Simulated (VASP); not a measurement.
# SrAs2Ru2 (I4/mmm) in VASP: further runs

Runs on SrAs2Ru2. Level: PBEsol. Tasks: single point.

Everything below comes from runs of VASP 6.6.1. Logs are shortened: lines on timing, memory, paths and dates and some standing lists are left out, and cuts for length are marked.

## 1. The cell of the first run

It takes space group I4/mmm (No. 139, tetragonal). Conventional cell: a = 4.175 Å, b = 4.175 Å, c = 11.401 Å, α = 90.00°, β = 90.00°, γ = 90.00°. Sr (site symmetry 4/mmm) has 10 As at 3.37 to 4.07 Å and 8 Ru at 3.53 Å and 4 Sr at 4.17 Å within 4.4 Å. As (site symmetry 4mm) has 4 Ru at 2.42 Å and 1 As at 3.27 Å and 4 Sr at 3.37 Å within 3.4 Å. Within 3.2 Å of Ru (site symmetry -4m2) lie 4 As at 2.42 Å and 4 Ru at 2.95 Å.

## 2. Single point, PBEsol

Input file INCAR:

```
SYSTEM = SrAs2Ru2
PREC = Accurate ; ENCUT = 520
EDIFF = 1E-6 ; ISMEAR = 0
SIGMA = 0.1 ; LREAL = .FALSE.
LASPH = .TRUE. ; NELM = 80
ALGO = Fast ; ISIF = 2
LWAVE = .FALSE. ; LCHARG = .FALSE.
GGA = PS ; NBANDS = 32
```

Input file KPOINTS:

```
regular mesh
0
G
  12 12 12
  0 0 0
```

Input file POSCAR:

```
SrAs2Ru2
1.0
   -2.0874049957      2.0874049957      5.7004824007
    2.0874049957     -2.0874049957      5.7004824007
    2.0874049957      2.0874049957     -5.7004824007
Sr As Ru
1 2 2
Direct
    0.0000000000      0.0000000000      0.0000000000
    0.6432220200      0.6432220200      0.0000000000
    0.3567779800      0.3567779800      0.0000000000
    0.2500000000      0.7500000000      0.5000000000
    0.7500000000      0.2500000000      0.5000000000
```

Potentials or basis: VASP PAW PBE potentials, release 64 (Sr_sv, As, Ru_pv).

The run is started by

```sh
cat potpaw_PBE.64/Sr_sv/POTCAR potpaw_PBE.64/As/POTCAR potpaw_PBE.64/Ru_pv/POTCAR > POTCAR
mpirun -np 1 vasp_std > vasp.out
```

OUTCAR:

```text
SYSTEM = SrAs2Ru2
   PREC = Accurate
   ENCUT = 520
   EDIFF = 1E-6
   ISMEAR = 0
   LREAL = .FALSE.
   LASPH = .TRUE.
   NELM = 80
   ISIF = 2
   GGA = PS

 ion  position               nearest neighbor table
   1  0.000  0.000  0.000-   2 3.37   2 3.37   2 3.37   3 3.37   2 3.37   3 3.37   3 3.37   3 3.37
                             4 3.53   4 3.53   5 3.53   5 3.53   5 3.53   4 3.53   4 3.53   5 3.53
   2  0.643  0.643  0.000-   4 2.42   5 2.42   4 2.42   5 2.42   1 3.37   1 3.37   1 3.37   1 3.37

   3  0.357  0.357  0.000-   4 2.42   5 2.42   4 2.42   5 2.42   1 3.37   1 3.37   1 3.37   1 3.37

   4  0.250  0.750  0.500-   3 2.42   2 2.42   3 2.42   2 2.42   5 2.95   5 2.95   5 2.95   5 2.95
                             1 3.53   1 3.53   1 3.53   1 3.53
   5  0.750  0.250  0.500-   3 2.42   2 2.42   3 2.42   2 2.42   4 2.95   4 2.95   4 2.95   4 2.95
                             1 3.53   1 3.53   1 3.53   1 3.53

  LATTYP: Found a body centered tetragonal cell.
 ALAT       =     4.1748099914
 C/A-ratio  =     2.7308942982

  Lattice vectors:

 A1 = (  -2.0874049957,   2.0874049957,   5.7004824007)
 A2 = (   2.0874049957,  -2.0874049957,   5.7004824007)
 A3 = (   2.0874049957,   2.0874049957,  -5.7004824007)

Analysis of symmetry for initial positions (statically):
=====================================================================
 Subroutine PRICEL returns:
 Original cell was already a primitive cell.

 Routine SETGRP: Setting up the symmetry group for a
 body centered tetragonal supercell.

 Subroutine GETGRP returns: Found 16 space group operations
 (whereof 16 operations were pure point group operations)
 out of a pool of 16 trial point group operations.

The static configuration has the point symmetry D_4h.

Analysis of symmetry for dynamics (positions and initial velocities):
=====================================================================
 Subroutine PRICEL returns:
 Original cell was already a primitive cell.

 Routine SETGRP: Setting up the symmetry group for a
 body centered tetragonal supercell.

 Subroutine GETGRP returns: Found 16 space group operations
 (whereof 16 operations were pure point group operations)
 out of a pool of 16 trial point group operations.

The dynamic configuration has the point symmetry D_4h.

 Subroutine INISYM returns: Found 16 space group operations
 (whereof 16 operations are pure point group operations),
 and found     1 'primitive' translations

----------------------------------------------------------------------------------------

                                     Primitive cell

  volume of cell :      99.3539

  direct lattice vectors                    reciprocal lattice vectors
    -2.087404996  2.087404996  5.700482401     0.000000000  0.239531859  0.087711875
     2.087404996 -2.087404996  5.700482401     0.239531859  0.000000000  0.087711875
     2.087404996  2.087404996 -5.700482401     0.239531859  0.239531859  0.000000000

  length of vectors
     6.419503005  6.419503005  6.419503005     0.255086034  0.255086034  0.338749204

  position of ions in fractional coordinates (direct lattice)
     0.000000000  0.000000000  0.000000000
     0.643222020  0.643222020  0.000000000
     0.356777980  0.356777980  0.000000000
     0.250000000  0.750000000  0.500000000
     0.750000000  0.250000000  0.500000000

  ion indices of the primitive-cell ions
   primitive index   ion index
                 1           1
                 2           2
                 3           3
                 4           4
                 5           5

----------------------------------------------------------------------------------------

 KPOINTS: regular mesh

Automatic generation of k-mesh.
 Grid dimensions read from file:
 generate k-points for:   12   12   12

 Generating k-lattice:

  Cartesian coordinates                     Fractional coordinates (reciprocal lattice)
     0.000000000  0.019960988  0.007309323     0.083333333  0.000000000 -0.000000000
     0.019960988  0.000000000  0.007309323     0.000000000  0.083333333 -0.000000000
     0.019960988  0.019960988  0.000000000     0.000000000  0.000000000  0.083333333

  Length of vectors
     0.021257169  0.021257169  0.028229100

  Shift w.r.t. Gamma in fractional coordinates (k-lattice)
     0.000000000  0.000000000  0.000000000

 Subroutine IBZKPT returns following result:
 ===========================================

 Found    163 irreducible k-points:

 Following reciprocal coordinates:
            Coordinates               Weight
  0.000000  0.000000  0.000000      1.000000
  0.083333  0.000000  0.000000      8.000000
  0.166667 -0.000000  0.000000      8.000000
  0.250000  0.000000  0.000000      8.000000
  0.333333 -0.000000  0.000000      8.000000
  0.416667  0.000000 -0.000000      8.000000
[... 16 lines left out ...]
  0.500000  0.166667  0.000000     16.000000
 -0.416667  0.166667  0.000000     16.000000
 [... further k-points ...]
   k-points           NKPTS =    163   k-points in BZ     NKDIM =    163   number of bands    NBANDS=     32
   number of dos      NEDOS =    301   number of ions     NIONS =      5
   total plane-waves  NPLWV = 110592
   dimension x,y,z NGX =    48 NGY =   48 NGZ =   48
   dimension x,y,z NGXF=    96 NGYF=   96 NGZF=   96
   ions per type =               1   2   2
   NGX,Y,Z   is equivalent  to a cutoff of  12.43, 12.43, 12.43 a.u.
   NGXF,Y,Z  is equivalent  to a cutoff of  24.86, 24.86, 24.86 a.u.
 SYSTEM =  SrAs2Ru2
   PREC   = accura    normal or accurate (medium, high low for compatibility)
   ISTART =      0    job   : 0-new  1-cont  2-samecut
   ICHARG =      2    charge: 1-file 2-atom 10-const
   ISPIN  =      1    spin polarized calculation?
   LNONCOLLINEAR =      F non collinear calculations
   LSORBIT =      F    spin-orbit coupling
   LASPH  =      T    aspherical Exc in radial PAW
   ENCUT  =  520.0 eV  38.22 Ry    6.18 a.u.  11.94 11.94 11.94*2*pi/ulx,y,z
   NELM   =     80;   NELMIN=  2; NELMDL= -5     # of ELM steps
   EDIFF  = 0.1E-05   stopping-criterion for ELM
   LREAL  =      F    real-space projection
   EDIFFG = 0.1E-04   stopping-criterion for IOM
   NSW    =      0    number of steps for IOM
   IBRION =     -1    ionic relax: 0-MD 1-quasi-New 2-CG
   NFREE  =      0    steps in history (QN), initial steepest desc. (CG)
   ISIF   =      2    stress and relaxation
   ISYM   =      2    0-nonsym 1-usesym 2-fastsym
   POTIM  = 0.5000    time-step for ionic-motion
   TEBEG  =    0.0;   TEEND  =   0.0 temperature during run
   PSTRESS=    0.0 pullay stress
   NELECT =      48.0000    total number of electrons
   NUPDOWN=      -1.0000    fix difference up-down
   EMIN   =  10.00;   EMAX   =-10.00  energy-range for DOS
   EFERMI =   0.00;   METHOD = LEGACY
   ISMEAR =     0;   SIGMA  =   0.10  broadening in eV -4-tet -1-fermi 0-gaus
   EFERMI_NEDOS =   21; number of points for ismear=-14 and -15
   IALGO  =     68    algorithm
   IMIX   =      4    mixing-type and parameters
     AMIX     =   0.40;   BMIX     =  1.00
     AMIX_MAG =   1.60;   BMIX_MAG =  1.00
  volume/ion in A,a.u.               =      19.87       134.09
  Fermi-wavevector in a.u.,A,eV,Ry     =   1.284577  2.427499 22.451501  1.650139
  Thomas-Fermi vector in A             =   2.416763
   LORBIT       =      0    0 simple, 1 ext, 2 COOP (PROOUT), +10 PAW based schemes
   GGA     = PS    functional components
   LHFCALC =     F    Hartree Fock is set to
   AEXX    =    0.0000 exact exchange contribution
   IVDW    =     0    specifies the selected vdW correction
   LEPSILON=     F    determine dielectric tensor
   LRPA    =     F    only Hartree local field effects (RPA)
 non-spin polarized calculation
 RMM-DIIS sequential band-by-band and
 Gauss-broadening in eV      SIGMA  =   0.10
  energy-cutoff  :      520.00
  volume of cell :       99.35
 maximum number of plane-waves:      2694
   NGX = 23   NGY = 23   NGZ = 23

 number of electron      47.9999998 magnetization

 Free energy of the ion-electron system (eV)
  ---------------------------------------------------
  ext. energy  EPLUGINS =         0.00000000
  ---------------------------------------------------
  free energy    TOTEN  =       -35.69385904 eV

  energy without entropy =      -35.68529682  energy(sigma->0) =      -35.68957793

 E-fermi :   6.8026     XC(G=0): -11.0655

 val. band max:        6.7970121101   @ k =  -0.2500  -0.3333   0.1667
 cond. band min:       6.8337095994   @ k =  -0.3333  -0.3333   0.3333
 fundamental gap:      0.0366974893
 Fermi energy:         6.8025733730

 k-point     1 :       0.0000    0.0000    0.0000
  band No.  band energies     occupation
      1     -35.6981      2.00000
      2     -35.6981      2.00000
      3     -35.4879      2.00000
      4     -35.4879      2.00000
      5     -35.4141      2.00000
      6     -35.3584      2.00000
[... 24 lines left out ...]
     31      11.3914      0.00000
     32      11.6601      0.00000

 k-point     2 :       0.0833    0.0000    0.0000
  band No.  band energies     occupation
      1     -35.6951      2.00000
      2     -35.6945      2.00000
      3     -35.4920      2.00000
      4     -35.4915      2.00000
      5     -35.4131      2.00000
      6     -35.3593      2.00000
[... 24 lines left out ...]
     31      11.7378      0.00000
     32      11.8270      0.00000
[... 733 lines left out ...]
     31      11.4051      0.00000
     32      11.6414      0.00000

 k-point    24 :      -0.4167    0.1667    0.0000
  band No.  band energies     occupation
      1     -35.6863      2.00000
      2     -35.6396      2.00000
      3     -35.5562      2.00000
      4     -35.5087      2.00000
      5     -35.3921      2.00000
      6     -35.3796      2.00000
[... 24 lines left out ...]
     31      11.5081      0.00000
     32      11.6068      0.00000

 [... further k-points ...]

------------------------ aborting loop because EDIFF is reached ----------------------------------------

  FORCE on cell =-STRESS in cart. coord.  units (eV):
  Direction    XX          YY          ZZ          XY          YZ          ZX
  --------------------------------------------------------------------------------------
  -------------------------------------------------------------------------------------
  Total       -1.3769213     -1.3769213     -1.4402738      0.0000000     -0.0000000      0.0000000
  in kB      -22.2041759    -22.2041759    -23.2257956      0.0000000     -0.0000000      0.0000000
  external PRESSURE =     -22.5447158 kB  Pullay stress =       0.0000000 kB

 VOLUME and BASIS-vectors are now :
 -----------------------------------------------------------------------------
  energy-cutoff  :      520.00
  volume of cell :       99.35
      direct lattice vectors                 reciprocal lattice vectors
    -2.087404996  2.087404996  5.700482401     0.000000000  0.239531859  0.087711875
     2.087404996 -2.087404996  5.700482401     0.239531859  0.000000000  0.087711875
     2.087404996  2.087404996 -5.700482401     0.239531859  0.239531859  0.000000000

 POSITION                                       TOTAL-FORCE (eV/Angst)
 -----------------------------------------------------------------------------------
      0.00000      0.00000      0.00000         0.000000      0.000000      0.000000
      0.00000      0.00000      7.33335         0.000000      0.000000     -0.081241
      0.00000      0.00000      4.06761        -0.000000     -0.000000      0.081241
      2.08740      0.00000      2.85024         0.000000      0.000000      0.000000
      0.00000      2.08740      2.85024         0.000000      0.000000      0.000000
 -----------------------------------------------------------------------------------
    total drift:                                0.000000     -0.000000      0.000000

  FREE ENERGIE OF THE ION-ELECTRON SYSTEM (eV)
  ---------------------------------------------------
  free  energy   TOTEN  =       -35.6938590386 eV

  energy  without entropy=      -35.6852968185  energy(sigma->0) =      -35.68957793
```

Run time: 12 min. Hardware: 1 thread of Intel Xeon 6975P-C (Granite Rapids), shared host; peak memory 0.7 GiB.

Results:

```yaml
Free_energy: -35.6939 eV
Pressure: -2.3 GPa
Largest_force: 0.081 eV/Å
Band_gap_on_the_k_mesh: zero (bands 24 and 25 overlap by 1.43 eV)
```

Forces on the atoms (eV/Å):
```
Sr   0.000  0.000  0.000
As   0.000  0.000 -0.081
As   0.000  0.000  0.081
Ru   0.000  0.000  0.000
Ru   0.000  0.000  0.000
```

Caveat: the PAW data sets were made with another functional, which shifts forces and pressure a little.

## 3. Single point, PBEsol (17.88 Å³/atom)

This run uses another cell than the first one, of 17.88 Å³/atom.

Input file INCAR:

```
SYSTEM = SrAs2Ru2
PREC = Accurate
ENCUT = 520
EDIFF = 1E-6
ISMEAR = 0
SIGMA = 0.1
LREAL = .False.
LASPH = .True.
NELM = 100
ALGO = Fast
ISIF = 2
LWAVE = .False.
LCHARG = .False.
GGA = PS
NBANDS = 32
```

Input file KPOINTS:

```
Automatic mesh
0
Gamma
  12 12 12
  0 0 0
```

Input file POSCAR:

```
SrAs2Ru2
1.0
   -2.0718725343      2.0718725343      5.2059809155
    2.0718725343     -2.0718725343      5.2059809155
    2.0718725343      2.0718725343     -5.2059809155
Sr As Ru
1 2 2
Direct
    0.0000000000      0.0000000000      0.0000000000
    0.6341584811      0.6341584811      0.0000000000
    0.3658415189      0.3658415189      0.0000000000
    0.2500000000      0.7500000000      0.5000000000
    0.7500000000      0.2500000000      0.5000000000
```

Potentials or basis: VASP PAW PBE potentials, release 64 (Sr_sv, As, Ru_pv).

The run is started by

```sh
cat potpaw_PBE.64/Sr_sv/POTCAR potpaw_PBE.64/As/POTCAR potpaw_PBE.64/Ru_pv/POTCAR > POTCAR
mpirun -np 1 vasp_std > vasp.out
```

Wall time 30 min (1 thread of Intel Xeon 8259CL, shared host); peak memory 0.66 GiB.

The run converged. Its results:

```yaml
Free_energy: -35.6314 eV
Pressure: 5.7 GPa
Largest_force: 0.039 eV/Å
Band_gap_on_the_k_mesh: zero (bands 24 and 25 overlap by 1.97 eV)
```

Forces on the atoms (eV/Å):
```
Sr   0.000  0.000  0.000
As   0.000  0.000 -0.039
As   0.000  0.000  0.039
Ru   0.000  0.000  0.000
Ru   0.000  0.000  0.000
```

Levels at points of the mesh, in eV from the Fermi level:
```csv
k point,band 22,band 23,band 24,band 25,band 26,band 27
"(0.00, 0.00, 0.00)",-0.49,-0.49,-0.46,0.53,0.98,2.35
"(0.50, 0.00, 0.00)",-2.12,-1.55,-0.90,0.78,1.76,2.02
"(0.50, 0.50, 0.00)",-1.01,-1.01,-0.93,-0.89,0.39,1.12
"(0.50, 0.50, 0.50)",-0.10,-0.10,0.22,0.98,1.34,2.49
```

Caveat: the cell stands under pressure; the PAW data sets were made with another functional, which shifts forces and pressure a little.

## 4. Single point, PBEsol (18.45 Å³/atom)

This run uses another cell than the first one, of 18.45 Å³/atom.

Input file INCAR:

```
SYSTEM = SrAs2Ru2
ALGO = Fast
EDIFF = 1E-7
ENCUT = 520
GGA = PS
ISIF = 2
ISMEAR = 0
LASPH = .TRUE.
LCHARG = .FALSE.
LREAL = .FALSE.
LWAVE = .FALSE.
NBANDS = 32
NELM = 80
PREC = Accurate
SIGMA = 0.1
```

Input file KPOINTS:

```
k-points
0
G
  12 12 12
  0 0 0
```

Input file POSCAR:

```
SrAs2Ru2
1.0
   -2.0804709991      2.0804709991      5.3278156138
    2.0804709991     -2.0804709991      5.3278156138
    2.0804709991      2.0804709991     -5.3278156138
Sr As Ru
1 2 2
Direct
    0.0000000000      0.0000000000      0.0000000000
    0.6365869309      0.6365869309      0.0000000000
    0.3634130691      0.3634130691      0.0000000000
    0.2500000000      0.7500000000      0.5000000000
    0.7500000000      0.2500000000      0.5000000000
```

The run is started by

```sh
cat potpaw_PBE.64/Sr_sv/POTCAR potpaw_PBE.64/As/POTCAR potpaw_PBE.64/Ru_pv/POTCAR > POTCAR
mpirun -np 1 vasp_std > vasp.out
```

Run time: 37 min. Hardware: 1 thread of Intel Xeon 8259CL, shared host; peak memory 0.67 GiB.

The run converged. Its results:

| Quantity | Value |
| --- | --- |
| Free energy | -35.7019 eV |
| Pressure | 2.5 GPa |
| Largest force | 0.033 eV/Å |
| Band gap on the k mesh | zero (bands 24 and 25 overlap by 1.81 eV) |

Forces in eV/Å, atoms in the order of the input:
```
Sr   0.000  0.000  0.000
As   0.000  0.000 -0.033
As   0.000  0.000  0.033
Ru   0.000  0.000  0.000
Ru   0.000  0.000  0.000
```

Stress tensor (GPa, compression positive):
```
2.55 0.00 0.00
0.00 2.55 0.00
0.00 0.00 2.43
```

Levels at points of the mesh, in eV from the Fermi level:
```
           k point  band 21  band 22  band 23  band 24  band 25  band 26  band 27  band 28
(0.00, 0.00, 0.00)    -1.16    -0.44    -0.42    -0.42     0.61     0.98     2.34     2.46
(0.50, 0.00, 0.00)    -2.12    -2.07    -1.48    -0.90     0.88     1.63     2.00     2.84
(0.50, 0.50, 0.00)    -2.48    -0.98    -0.96    -0.88    -0.85     0.10     1.13     1.32
(0.50, 0.50, 0.50)    -0.43    -0.07    -0.07     0.24     0.98     1.12     2.42     3.38
```

Caveat: the PAW data sets were made with another functional, which shifts forces and pressure a little.

## 5. Single point, PBEsol (19.59 Å³/atom)

This run uses another cell than the first one, of 19.59 Å³/atom.

Input file INCAR:

```
  PREC = Accurate
  ENCUT = 520
  EDIFF = 1E-6
  ISMEAR = 0
  SIGMA = 0.1
  LREAL = F
  LASPH = T
  NELM = 60
  ALGO = Fast
  ISIF = 2
  LWAVE = F
  LCHARG = F
  GGA = PS
  NBANDS = 32
```

Input file KPOINTS:

```
Automatic mesh
0
Gamma
  12 12 12
```

Input file POSCAR:

```
SrAs2Ru2
1.0
   -2.0849484554      2.0849484554      5.6330987398
    2.0849484554     -2.0849484554      5.6330987398
    2.0849484554      2.0849484554     -5.6330987398
Sr As Ru
1 2 2
Direct
    0.0000000000      0.0000000000      0.0000000000
    0.6418319341      0.6418319341      0.0000000000
    0.3581680659      0.3581680659      0.0000000000
    0.2500000000      0.7500000000      0.5000000000
    0.7500000000      0.2500000000      0.5000000000
```

The run is started by

```sh
cat potpaw_PBE.64/Sr_sv/POTCAR potpaw_PBE.64/As/POTCAR potpaw_PBE.64/Ru_pv/POTCAR > POTCAR
mpirun -np 1 vasp_std > vasp.out
```

Run time: 27 min. Hardware: 1 thread of Intel Xeon 8259CL, shared host; peak memory 0.69 GiB.

It converged, with:

```yaml
Free_energy: -35.7120 eV
Pressure: -1.5 GPa
Largest_force: 0.035 eV/Å
Band_gap_on_the_k_mesh: zero (bands 24 and 25 overlap by 1.48 eV)
```

Forces in eV/Å, atoms in the order of the input:
```
Sr   0.000  0.000  0.000
As   0.000  0.000 -0.035
As   0.000  0.000  0.035
Ru   0.000  0.000  0.000
Ru   0.000  0.000  0.000
```

Stress tensor (GPa, compression positive):
```
-1.42  0.00  0.00
 0.00 -1.42  0.00
 0.00  0.00 -1.54
```

Levels at points of the mesh, in eV from the Fermi level:
```
           k point  band 20  band 21  band 22  band 23  band 24  band 25  band 26  band 27  band 28  band 29
(0.00, 0.00, 0.00)    -1.16    -0.95    -0.30    -0.21    -0.21     0.81     1.09     1.96     2.79     2.79
(0.50, 0.00, 0.00)    -2.14    -1.96    -1.92    -1.29    -0.88     1.16     1.46     2.04     2.83     3.51
(0.50, 0.50, 0.00)    -2.49    -2.40    -0.90    -0.81    -0.72    -0.71    -0.40     1.26     1.40     4.61
(0.50, 0.50, 0.50)    -1.77    -0.29     0.09     0.09     0.23     0.83     1.09     2.29     3.33     3.73
```

Caveat: the PAW data sets were made with another functional, which shifts forces and pressure a little.

## 6. Summary

```csv
cell,further INCAR settings,gap on the mesh (eV),pressure (GPa),largest force (eV/Å)
"a = 6.420 Å, angles 142.0, 142.0, 54.8°, 5 atoms, atomic positions A",ALGO = Fast; EDIFF = 1e-06; NBANDS = 32,none,-2.3,0.08
"a = 5.974 Å, angles 139.4, 139.4, 58.7°, 5 atoms, atomic positions B",ALGO = Fast; EDIFF = 1e-06; NBANDS = 32,none,5.7,0.04
"a = 6.086 Å, angles 140.0, 140.0, 57.8°, 5 atoms, atomic positions C",ALGO = Fast; EDIFF = 1e-07; NBANDS = 32,none,2.5,0.03
"a = 6.358 Å, angles 141.7, 141.7, 55.3°, 5 atoms, atomic positions D",ALGO = Fast; EDIFF = 1e-06; NBANDS = 32,none,-1.5,0.04
```

Alike in all rows: task single point; level PBEsol; potentials or basis VASP PAW PBE potentials, release 64 (Sr_sv, As, Ru_pv); no spin polarisation; k mesh 12 × 12 × 12; cutoff (eV) 520; smearing gaussian 0.1 eV.

Caveats: the PAW data sets were made with another functional, which shifts forces and pressure a little; the cell stands under pressure (at least some runs).

Absolute energies hang on the potentials; compare differences alone.

The gap in the log of VASP goes by the Fermi energy; the results here count the filled bands.